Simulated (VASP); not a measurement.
# CrSBr: zone-centre modes, functional by functional, part 2 of 3

Aim: the vibrations of CrSBr at the zone centre, at several levels of theory. The starting structure is a computed structure from the Materials Project. These runs hold a net moment, 6.0 μB a cell; experiment finds antiferromagnetic order in this phase at low temperature (arxiv:2007.10715), so these aren't the modes of its ground state.

VASP 6.6.1.

## 2. Modes with LDA+U (Cr d 3.7 eV) (continued)

Level of this step: LDA, DFT+U (Cr d 3.7 eV), spin-polarised from a ferromagnetic start; plane waves and PAW (Br, Cr_pv, S) (VASP).

Parts of OUTCAR (step 2):

```text
ion  position               nearest neighbor table
   1  0.500  0.500  0.358-   3 2.48   3 2.48
   2  0.000  0.000  0.642-   4 2.48   4 2.48
   3  0.000  0.500  0.130-   6 2.38   6 2.38   5 2.39   5 2.39   1 2.48   1 2.48
   4  0.500  0.000  0.870-   5 2.38   5 2.38   6 2.39   6 2.39   2 2.48   2 2.48
   5  0.000  0.000  0.078-   4 2.38   4 2.38   3 2.39   3 2.39
   6  0.500  0.500  0.922-   3 2.38   3 2.38   4 2.39   4 2.39

  LATTYP: Found a simple orthorhombic cell.
 ALAT       =     3.4949722132
 B/A-ratio  =     1.3475067435
 C/A-ratio  =     2.2123912299

 Subroutine GETGRP returns: Found  8 space group operations
 (whereof  4 operations were pure point group operations)

The static configuration has the point symmetry C_2v.
 The point group associated with its full space group is D_2h.

 Found     48 irreducible k-points:

   k-points           NKPTS =     48   k-points in BZ     NKDIM =     48   number of bands    NBANDS=     34

   dimension x,y,z NGX =    24 NGY =   36 NGZ =   54
   dimension x,y,z NGXF=    48 NGYF=   72 NGZF=  108

   ENCUT  =  450.0 eV  33.07 Ry    5.75 a.u.   6.05  8.15 13.37*2*pi/ulx,y,z

   NELECT =      50.0000    total number of electrons

 k-points in reciprocal lattice and weights: Automatic mesh
   0.00000000  0.00000000  0.00000000       0.007
   0.16666667  0.00000000  0.00000000       0.014
   0.33333333  0.00000000  0.00000000       0.014
   0.50000000  0.00000000  0.00000000       0.007
   0.00000000  0.16666667  0.00000000       0.014
   0.16666667  0.16666667  0.00000000       0.028
   0.33333333  0.16666667  0.00000000       0.028
   0.50000000  0.16666667  0.00000000       0.014
   0.00000000  0.33333333  0.00000000       0.014
[...]
0.33333333  0.50000000  0.50000000       0.014
   0.50000000  0.50000000  0.50000000       0.007

atom =   3  type =  2  l = 2

 onsite density matrix

spin component  1

  0.9139  0.0000  0.0000  0.0000  0.0000
  0.0000  0.9088  0.0000  0.0000  0.0000
  0.0000  0.0000  0.7762  0.0000 -0.2308
  0.0000  0.0000  0.0000  0.4281  0.0000
  0.0000  0.0000 -0.2308  0.0000  0.5317

spin component  2

  0.0414 -0.0000  0.0000  0.0000  0.0000
 -0.0000  0.0423  0.0000  0.0000  0.0000
  0.0000  0.0000  0.0775 -0.0000  0.0672
  0.0000  0.0000 -0.0000  0.2082 -0.0000
  0.0000  0.0000  0.0672 -0.0000  0.1614

 occupancies and eigenvectors

  o =  0.0403  v =  0.0000  0.0000  0.0000  0.0000  0.0000 -0.0000 -0.0000  0.8745  0.0000 -0.4850      0.0000  0.0000  0.0000  0.0000  0.0000  0.0000  0.0000  0.0000  0.0000  0.0000
  o =  0.0414  v =  0.0000  0.0000  0.0000  0.0000  0.0000  1.0000  0.0000  0.0000 -0.0000 -0.0000      0.0000  0.0000  0.0000  0.0000  0.0000  0.0000  0.0000  0.0000  0.0000  0.0000
  o =  0.0423  v =  0.0000  0.0000  0.0000  0.0000  0.0000 -0.0000  1.0000  0.0000  0.0000 -0.0000      0.0000  0.0000  0.0000  0.0000  0.0000  0.0000  0.0000  0.0000  0.0000  0.0000
  o =  0.1986  v =  0.0000  0.0000  0.0000  0.0000  0.0000  0.0000  0.0000  0.4850  0.0000  0.8745      0.0000  0.0000  0.0000  0.0000  0.0000  0.0000  0.0000  0.0000  0.0000  0.0000
  o =  0.2082  v =  0.0000  0.0000  0.0000  0.0000  0.0000  0.0000 -0.0000 -0.0000  1.0000 -0.0000      0.0000  0.0000  0.0000  0.0000  0.0000  0.0000  0.0000  0.0000  0.0000  0.0000
  o =  0.3927  v = -0.0000  0.0000 -0.5157  0.0000 -0.8568  0.0000  0.0000  0.0000  0.0000  0.0000      0.0000  0.0000  0.0000  0.0000  0.0000  0.0000  0.0000  0.0000  0.0000  0.0000
  o =  0.4281  v = -0.0000 -0.0000  0.0000  1.0000  0.0000  0.0000  0.0000  0.0000  0.0000  0.0000      0.0000  0.0000  0.0000  0.0000  0.0000  0.0000  0.0000  0.0000  0.0000  0.0000
  o =  0.9088  v =  0.0000 -1.0000  0.0000 -0.0000 -0.0000  0.0000  0.0000  0.0000  0.0000  0.0000      0.0000  0.0000  0.0000  0.0000  0.0000  0.0000  0.0000  0.0000  0.0000  0.0000
  o =  0.9139  v = -1.0000 -0.0000  0.0000 -0.0000 -0.0000  0.0000  0.0000  0.0000  0.0000  0.0000      0.0000  0.0000  0.0000  0.0000  0.0000  0.0000  0.0000  0.0000  0.0000  0.0000
  o =  0.9152  v = -0.0000 -0.0000 -0.8568 -0.0000  0.5157  0.0000  0.0000  0.0000  0.0000  0.0000      0.0000  0.0000  0.0000  0.0000  0.0000  0.0000  0.0000  0.0000  0.0000  0.0000

atom =   4  type =  2  l = 2

 onsite density matrix

spin component  1

  0.9136  0.0000  0.0000 -0.0000  0.0000
  0.0000  0.9088 -0.0000  0.0000 -0.0000
  0.0000 -0.0000  0.7763  0.0000 -0.2306
 -0.0000  0.0000  0.0000  0.4282  0.0000
  0.0000 -0.0000 -0.2306  0.0000  0.5299

spin component  2

  0.0422 -0.0000  0.0000 -0.0000  0.0000
 -0.0000  0.0425 -0.0000  0.0000 -0.0000
  0.0000 -0.0000  0.0781 -0.0000  0.0674
 -0.0000  0.0000 -0.0000  0.2109  0.0000
  0.0000 -0.0000  0.0674  0.0000  0.1634

 occupancies and eigenvectors

  o =  0.0410  v =  0.0000  0.0000  0.0000  0.0000  0.0000 -0.0000 -0.0000 -0.8759 -0.0000  0.4825      0.0000  0.0000  0.0000  0.0000  0.0000  0.0000  0.0000  0.0000  0.0000  0.0000
  o =  0.0422  v =  0.0000  0.0000  0.0000  0.0000  0.0000  1.0000  0.0000 -0.0000  0.0000  0.0000      0.0000  0.0000  0.0000  0.0000  0.0000  0.0000  0.0000  0.0000  0.0000  0.0000
  o =  0.0425  v =  0.0000  0.0000  0.0000  0.0000  0.0000  0.0000 -1.0000  0.0000 -0.0000 -0.0000      0.0000  0.0000  0.0000  0.0000  0.0000  0.0000  0.0000  0.0000  0.0000  0.0000
  o =  0.2005  v =  0.0000  0.0000  0.0000  0.0000  0.0000  0.0000  0.0000 -0.4825 -0.0000 -0.8759      0.0000  0.0000  0.0000  0.0000  0.0000  0.0000  0.0000  0.0000  0.0000  0.0000
  o =  0.2109  v =  0.0000  0.0000  0.0000  0.0000  0.0000  0.0000  0.0000  0.0000 -1.0000  0.0000      0.0000  0.0000  0.0000  0.0000  0.0000  0.0000  0.0000  0.0000  0.0000  0.0000
  o =  0.3916  v =  0.0000 -0.0000 -0.5141  0.0000 -0.8577  0.0000  0.0000  0.0000  0.0000  0.0000      0.0000  0.0000  0.0000  0.0000  0.0000  0.0000  0.0000  0.0000  0.0000  0.0000
  o =  0.4282  v =  0.0000  0.0000  0.0000  1.0000  0.0000  0.0000  0.0000  0.0000  0.0000  0.0000      0.0000  0.0000  0.0000  0.0000  0.0000  0.0000  0.0000  0.0000  0.0000  0.0000
  o =  0.9088  v = -0.0000  1.0000  0.0000  0.0000 -0.0000  0.0000  0.0000  0.0000  0.0000  0.0000      0.0000  0.0000  0.0000  0.0000  0.0000  0.0000  0.0000  0.0000  0.0000  0.0000
  o =  0.9136  v =  1.0000  0.0000  0.0000 -0.0000 -0.0000  0.0000  0.0000  0.0000  0.0000  0.0000      0.0000  0.0000  0.0000  0.0000  0.0000  0.0000  0.0000  0.0000  0.0000  0.0000
  o =  0.9146  v = -0.0000 -0.0000  0.8577  0.0000 -0.5141  0.0000  0.0000  0.0000  0.0000  0.0000      0.0000  0.0000  0.0000  0.0000  0.0000  0.0000  0.0000  0.0000  0.0000  0.0000

 average (electrostatic) potential at core
       1 -67.4677       2 -67.4601       3 -73.2205       4 -73.2170       5 -87.8541
[...]
0.000000  0.000000  4.961532     0.000000    0.000000   -0.162281
      0.000000  2.354749  1.008344     0.000000   -0.000000   -0.543717
      1.747486  0.000000  6.723902     0.000000   -0.000000    0.543717
      0.000000  0.000000  0.604055    -0.000000    0.000000   -0.421944
      1.747486  2.354749  7.128191    -0.000000    0.000000    0.421944

   4 f  =   10.197095 THz    64.070238 2PiTHz  340.138482 cm-1    42.171778 meV
             X         Y         Z           dx          dy          dz
      1.747486  2.354749  2.770714     0.000000   -0.027156    0.000000
      0.000000  0.000000  4.961532    -0.000000   -0.027156   -0.000000
      0.000000  2.354749  1.008344    -0.000000    0.456831   -0.000000
      1.747486  0.000000  6.723902     0.000000    0.456831    0.000000
      0.000000  0.000000  0.604055    -0.000000   -0.539044   -0.000000
      1.747486  2.354749  7.128191     0.000000   -0.539044    0.000000

   5 f  =    9.582973 THz    60.211595 2PiTHz  319.653572 cm-1    39.631974 meV
             X         Y         Z           dx          dy          dz
      1.747486  2.354749  2.770714     0.082729    0.000000    0.000000
      0.000000  0.000000  4.961532     0.082729   -0.000000   -0.000000
      0.000000  2.354749  1.008344    -0.493480    0.000000   -0.000000
      1.747486  0.000000  6.723902    -0.493480    0.000000    0.000000
      0.000000  0.000000  0.604055     0.499634   -0.000000   -0.000000
      1.747486  2.354749  7.128191     0.499634    0.000000    0.000000

   6 f  =    9.340197 THz    58.686186 2PiTHz  311.555423 cm-1    38.627932 meV
             X         Y         Z           dx          dy          dz
      1.747486  2.354749  2.770714     0.109914   -0.000000   -0.000000
      0.000000  0.000000  4.961532    -0.109914    0.000000   -0.000000
      0.000000  2.354749  1.008344    -0.439910    0.000000   -0.000000
      1.747486  0.000000  6.723902     0.439910   -0.000000    0.000000
      0.000000  0.000000  0.604055    -0.542585    0.000000   -0.000000
      1.747486  2.354749  7.128191     0.542585   -0.000000    0.000000

   7 f  =    7.443848 THz    46.771076 2PiTHz  248.300039 cm-1    30.785267 meV
             X         Y         Z           dx          dy          dz
      1.747486  2.354749  2.770714    -0.000000   -0.000000    0.335264
      0.000000  0.000000  4.961532    -0.000000   -0.000000   -0.335264
      0.000000  2.354749  1.008344     0.000000    0.000000   -0.316147
      1.747486  0.000000  6.723902     0.000000    0.000000    0.316147
      0.000000  0.000000  0.604055     0.000000    0.000000    0.536330
      1.747486  2.354749  7.128191    -0.000000   -0.000000   -0.536330

   8 f  =    6.580771 THz    41.348204 2PiTHz  219.510895 cm-1    27.215870 meV
             X         Y         Z           dx          dy          dz
      1.747486  2.354749  2.770714     0.000000    0.000000    0.496123
      0.000000  0.000000  4.961532    -0.000000   -0.000000    0.496123
      0.000000  2.354749  1.008344    -0.000000   -0.000000   -0.292272
      1.747486  0.000000  6.723902     0.000000    0.000000   -0.292272
      0.000000  0.000000  0.604055    -0.000000   -0.000000   -0.410414
      1.747486  2.354749  7.128191    -0.000000    0.000000   -0.410414

   9 f  =    5.886121 THz    36.983587 2PiTHz  196.339855 cm-1    24.343029 meV
             X         Y         Z           dx          dy          dz
      1.747486  2.354749  2.770714    -0.395042   -0.000000    0.000000
      0.000000  0.000000  4.961532     0.395042    0.000000    0.000000
      0.000000  2.354749  1.008344     0.413836    0.000000   -0.000000
      1.747486  0.000000  6.723902    -0.413836   -0.000000   -0.000000
      0.000000  0.000000  0.604055    -0.415550    0.000000   -0.000000
      1.747486  2.354749  7.128191     0.415550   -0.000000   -0.000000

  10 f  =    5.754433 THz    36.156169 2PiTHz  191.947225 cm-1    23.798412 meV
             X         Y         Z           dx          dy          dz
      1.747486  2.354749  2.770714     0.000000   -0.114983    0.000000
      0.000000  0.000000  4.961532    -0.000000    0.114983    0.000000
      0.000000  2.354749  1.008344    -0.000000    0.643897   -0.000000
      1.747486  0.000000  6.723902     0.000000   -0.643897   -0.000000
      0.000000  0.000000  0.604055     0.000000    0.268656   -0.000000
      1.747486  2.354749  7.128191    -0.000000   -0.268656   -0.000000

  11 f  =    5.337604 THz    33.537156 2PiTHz  178.043308 cm-1    22.074547 meV
             X         Y         Z           dx          dy          dz
      1.747486  2.354749  2.770714     0.500324   -0.000000   -0.000000
      0.000000  0.000000  4.961532     0.500324    0.000000   -0.000000
      0.000000  2.354749  1.008344    -0.311606    0.000000    0.000000
      1.747486  0.000000  6.723902    -0.311606   -0.000000    0.000000
      0.000000  0.000000  0.604055    -0.390611   -0.000000    0.000000
      1.747486  2.354749  7.128191    -0.390611   -0.000000    0.000000

  12 f  =    3.579666 THz    22.491704 2PiTHz  119.404802 cm-1    14.804302 meV
             X         Y         Z           dx          dy          dz
      1.747486  2.354749  2.770714     0.000000   -0.000000   -0.601052
      0.000000  0.000000  4.961532     0.000000    0.000000    0.601052
      0.000000  2.354749  1.008344     0.000000    0.000000   -0.323146
      1.747486  0.000000  6.723902     0.000000    0.000000    0.323146
      0.000000  0.000000  0.604055     0.000000    0.000000    0.185239
      1.747486  2.354749  7.128191     0.000000   -0.000000   -0.185239

  13 f  =    2.722042 THz    17.103092 2PiTHz   90.797538 cm-1    11.257455 meV
             X         Y         Z           dx          dy          dz
      1.747486  2.354749  2.770714     0.576074   -0.000000   -0.000000
      0.000000  0.000000  4.961532    -0.576074   -0.000000    0.000000
      0.000000  2.354749  1.008344     0.367722    0.000000   -0.000000
      1.747486  0.000000  6.723902    -0.367722    0.000000   -0.000000
      0.000000  0.000000  0.604055    -0.181439    0.000000   -0.000000
      1.747486  2.354749  7.128191     0.181439    0.000000   -0.000000
    [... 42 further lines ...]
      1.747486  0.000000  6.723902     0.399224    0.000000    0.000000
      0.000000  0.000000  0.604055     0.312712    0.000000    0.000000
      1.747486  2.354749  7.128191     0.312712    0.000000    0.000000

 ELASTIC MODULI CONTR FROM IONIC RELAXATION (kBar)
 Direction    XX          YY          ZZ          XY          YZ          ZX
 --------------------------------------------------------------------------------
 XX        -407.8007      9.2348   -651.7439      0.0000      0.0000     -0.0000
 YY           9.2348   -119.8262    -46.2346      0.0000      0.0000      0.0000
 ZZ        -651.7439    -46.2346  -1074.0359      0.0000      0.0000     -0.0000
 XY           0.0000      0.0000      0.0000      0.0000      0.0000      0.0000
 YZ           0.0000      0.0000      0.0000      0.0000    -96.9108     -0.0000
 ZX          -0.0000      0.0000     -0.0000      0.0000     -0.0000   -713.5335
 --------------------------------------------------------------------------------

 total charge
# of ion       s       p       d       tot
------------------------------------------
    1        1.616   3.241   0.024   4.880
    2        1.616   3.241   0.024   4.880
    3        0.292   6.293   4.065  10.650
    4        0.292   6.293   4.065  10.650
    5        1.329   2.428   0.000   3.757
    6        1.329   2.428   0.000   3.757
--------------------------------------------------
tot          6.474  23.923   8.177  38.574

 magnetization (x)
# of ion       s       p       d       tot
------------------------------------------
    1       -0.000  -0.038   0.005  -0.033
    2       -0.000  -0.038   0.005  -0.033
    3        0.037   0.030   3.016   3.082
    4        0.037   0.030   3.016   3.082
    5       -0.010  -0.148   0.000  -0.158
    6       -0.010  -0.148   0.000  -0.158
--------------------------------------------------
tot          0.052  -0.312   6.042   5.782

[... 6 further parts left out ...]
[key lines of the parts left out:]
E-fermi :   3.8296
```

The last energy, forces, stress and levels in OUTCAR belong to the last displaced cell, not to the cell of POSCAR.

LDA+U (Cr d 3.7 eV): the zone-centre modes are at the top B3g (3) 375.8, B1u (2) 355.3, Ag (3) 346.6, B2u (2) 340.1 cm⁻¹, at the bottom Ag (1) 119.4, B2g (1) 90.8, B2u (1) 83.4, B3g (1) 67.9 cm⁻¹, with 7 more of the listed ones between.

## 3. Modes with LDA+U (Cr d 3.7 eV) at the given cell

The atoms were first relaxed in the fixed cell, in a run that isn't shown.

The input, INCAR:

```
SYSTEM = CrSBr
PREC = Accurate
ENCUT = 450
EDIFF = 1E-08
NELM = 100
ISMEAR = 0
SIGMA = 0.03
LREAL = .FALSE.
ALGO = Normal
GGA = CA
NBANDS = 34
ISPIN = 2
MAGMOM = 0 0 3 3 0 0
LDAU = .TRUE.
LDAUTYPE = 2
LDAUL = -1 2 -1
LDAUU = 0 3.7 0
LDAUJ = 0 0 0
LDAUPRINT = 1
LASPH = .TRUE.
LMAXMIX = 4
LORBIT = 11
LWAVE = .FALSE.
LCHARG = .FALSE.
KPAR = 4
IBRION = 6
NFREE = 2
POTIM = 0.015
NSW = 1
ISIF = 2
```

The input, POSCAR:

```
CrSBr
1.0
    3.5404561400      0.0000000000      0.0000000000
    0.0000000000      4.7554718500      0.0000000000
    0.0000000000      0.0000000000      8.3940423500
Br Cr S
2 2 2
Direct
    0.5000000000      0.5000000000      0.3302564769
    0.0000000000      0.0000000000      0.6697435231
    0.0000000000      0.5000000000      0.1204184275
    0.5000000000      0.0000000000      0.8795815725
    0.0000000000      0.0000000000      0.0705415714
    0.5000000000      0.5000000000      0.9294584286
```

The input, KPOINTS:

```
Automatic mesh
0
Gamma
6 6 4
0 0 0
```

Potentials, in the order of the species: Br, Cr_pv and S (LDA family, release 64).

Started as:

```console
$ mpirun -np 4 vasp_std
```

What it wrote:

```text
[... set-up lines as in an earlier step ...]
 entering main loop
       N       E                     dE             d eps       ncg     rms          rms(c)
DAV:   1     0.438807044534E+03    0.43881E+03   -0.23509E+04  7304   0.123E+03
DAV:   2     0.447089570296E+01   -0.43434E+03   -0.41670E+03  7326   0.338E+02
DAV:   3    -0.341711769163E+02   -0.38642E+02   -0.37789E+02  7980   0.101E+02
DAV:   4    -0.352142292726E+02   -0.10431E+01   -0.10408E+01  7678   0.165E+01
[...]
DAV:  17    -0.338019378893E+02   -0.55056E-07   -0.27173E-07  8654   0.358E-03    0.176E-03
DAV:  18    -0.338019379059E+02   -0.16626E-07   -0.56116E-08  7168   0.128E-03    0.100E-03
DAV:  19    -0.338019379096E+02   -0.36925E-08   -0.36570E-09  3804   0.351E-04
   1 F= -.33801938E+02 E0= -.33801938E+02  d E =-.105462E-10  mag=     6.0000
[... from here on, the cycles between the ionic steps are left out ...]
   2 F= -.33801393E+02 E0= -.33801393E+02  d E =-.206010E-42  mag=     6.0000
   3 F= -.33801393E+02 E0= -.33801393E+02  d E =-.260085E-42  mag=     6.0000
   4 F= -.33801813E+02 E0= -.33801813E+02  d E =-.241909E-42  mag=     6.0000
   5 F= -.33801813E+02 E0= -.33801813E+02  d E =-.185084E-42  mag=     6.0000
   6 F= -.33801069E+02 E0= -.33801069E+02  d E =-.791675E-42  mag=     6.0000
   7 F= -.33801086E+02 E0= -.33801086E+02  d E =-.115069E-10  mag=     6.0000
   8 F= -.33800806E+02 E0= -.33800806E+02  d E =-.280592E-42  mag=     6.0000
   9 F= -.33800806E+02 E0= -.33800806E+02  d E =-.266489E-42  mag=     6.0000
  10 F= -.33800960E+02 E0= -.33800960E+02  d E =-.311827E-42  mag=     6.0000
  11 F= -.33800960E+02 E0= -.33800960E+02  d E =-.208148E-42  mag=     6.0000
  12 F= -.33800255E+02 E0= -.33800255E+02  d E =-.126875E-38  mag=     6.0000
  13 F= -.33800303E+02 E0= -.33800303E+02  d E =-.558290E-12  mag=     6.0000
  14 F= -.33801085E+02 E0= -.33801085E+02  d E =-.418436E-42  mag=     6.0000
  15 F= -.33801085E+02 E0= -.33801085E+02  d E =-.375012E-42  mag=     6.0000
  16 F= -.33800786E+02 E0= -.33800786E+02  d E =-.986646E-42  mag=     6.0000
  17 F= -.33800786E+02 E0= -.33800786E+02  d E =-.281031E-42  mag=     6.0000
  18 F= -.33800923E+02 E0= -.33800923E+02  d E =-.255915E-12  mag=     6.0000
  19 F= -.33800954E+02 E0= -.33800954E+02  d E =-.832208E-38  mag=     6.0000
 Finite differences progress:
  Degree of freedom:   9/  9
  Displacement:        2/  2
  Total:              18/ 18
```

Wall time 11 min (4 MPI ranks of Intel Xeon 6975P-C (Granite Rapids), shared host); peak memory 2.5 GiB.

Parts of OUTCAR (step 3):

```text
  Total       -1.7019442     -1.8359662     -0.8388425      0.0000000      0.0000000      0.0000000
  in kB      -19.2944279    -20.8137948     -9.5097042      0.0000000      0.0000000      0.0000000
  external PRESSURE =     -16.5393090 kB  Pullay stress =       0.0000000 kB

 POSITION                                       TOTAL-FORCE (eV/Angst)
 -----------------------------------------------------------------------------------
      1.77023      2.37774      2.77219         0.000000      0.000000     -0.006641
      0.00000      0.00000      5.62186         0.000000      0.000000     -0.012645
      0.00000      2.37774      1.01080         0.000000      0.000000     -0.022860
      1.77023      0.00000      7.38324         0.000000      0.000000     -0.089973
      0.00000      0.00000      0.57713         0.000000      0.000000      0.133672
      1.77023      2.37774      7.80191         0.000000      0.000000     -0.001554
 -----------------------------------------------------------------------------------
    total drift:                                0.000000     -0.000000     -0.000044

  FREE ENERGIE OF THE ION-ELECTRON SYSTEM (eV)
  ---------------------------------------------------
  free  energy   TOTEN  =       -33.8009536109 eV

  energy  without entropy=      -33.8009536109  energy(sigma->0) =      -33.80095361

 magnetization (x)
# of ion       s       p       d       tot
------------------------------------------
    1       -0.000  -0.041   0.005  -0.037
    2       -0.000  -0.041   0.005  -0.037
    3        0.037   0.029   3.034   3.101
    4        0.037   0.029   3.034   3.101
    5       -0.011  -0.157   0.000  -0.168
    6       -0.011  -0.157   0.000  -0.168
--------------------------------------------------
tot          0.052  -0.339   6.079   5.792

[... 1 part as in an earlier step ...]

[... 2 further parts left out ...]
[key lines of the parts left out:]
E-fermi :   2.6788
```

The last energy, forces and stress in OUTCAR belong to the last displaced cell, not to that of POSCAR.

With LDA+U (Cr d 3.7 eV) at the given cell the modes are at the top B3g (3) 353.4, B1u (2) 351.5 cm⁻¹, at the bottom B2u (1) 83.6, B3g (1) 52.7 cm⁻¹, with 11 more of the listed ones between; the largest shift is -22.4 cm⁻¹, in B3g (3), from LDA+U (Cr d 3.7 eV).

(Part 2 of 3 ends here.)

[Lines on the potential files, build, host, timing and source positions are cut from VASP's logs without a mark.]

[Logs are printed without paths, hosts, clocks, repeated set-up lines and the standing remarks that a program may print on its own settings, such as how far it seeks lower states.]

[Hosts, paths, dates, database ids (printed as entryN), source tags and the programs' standing remarks are cut or masked in the printed files.]
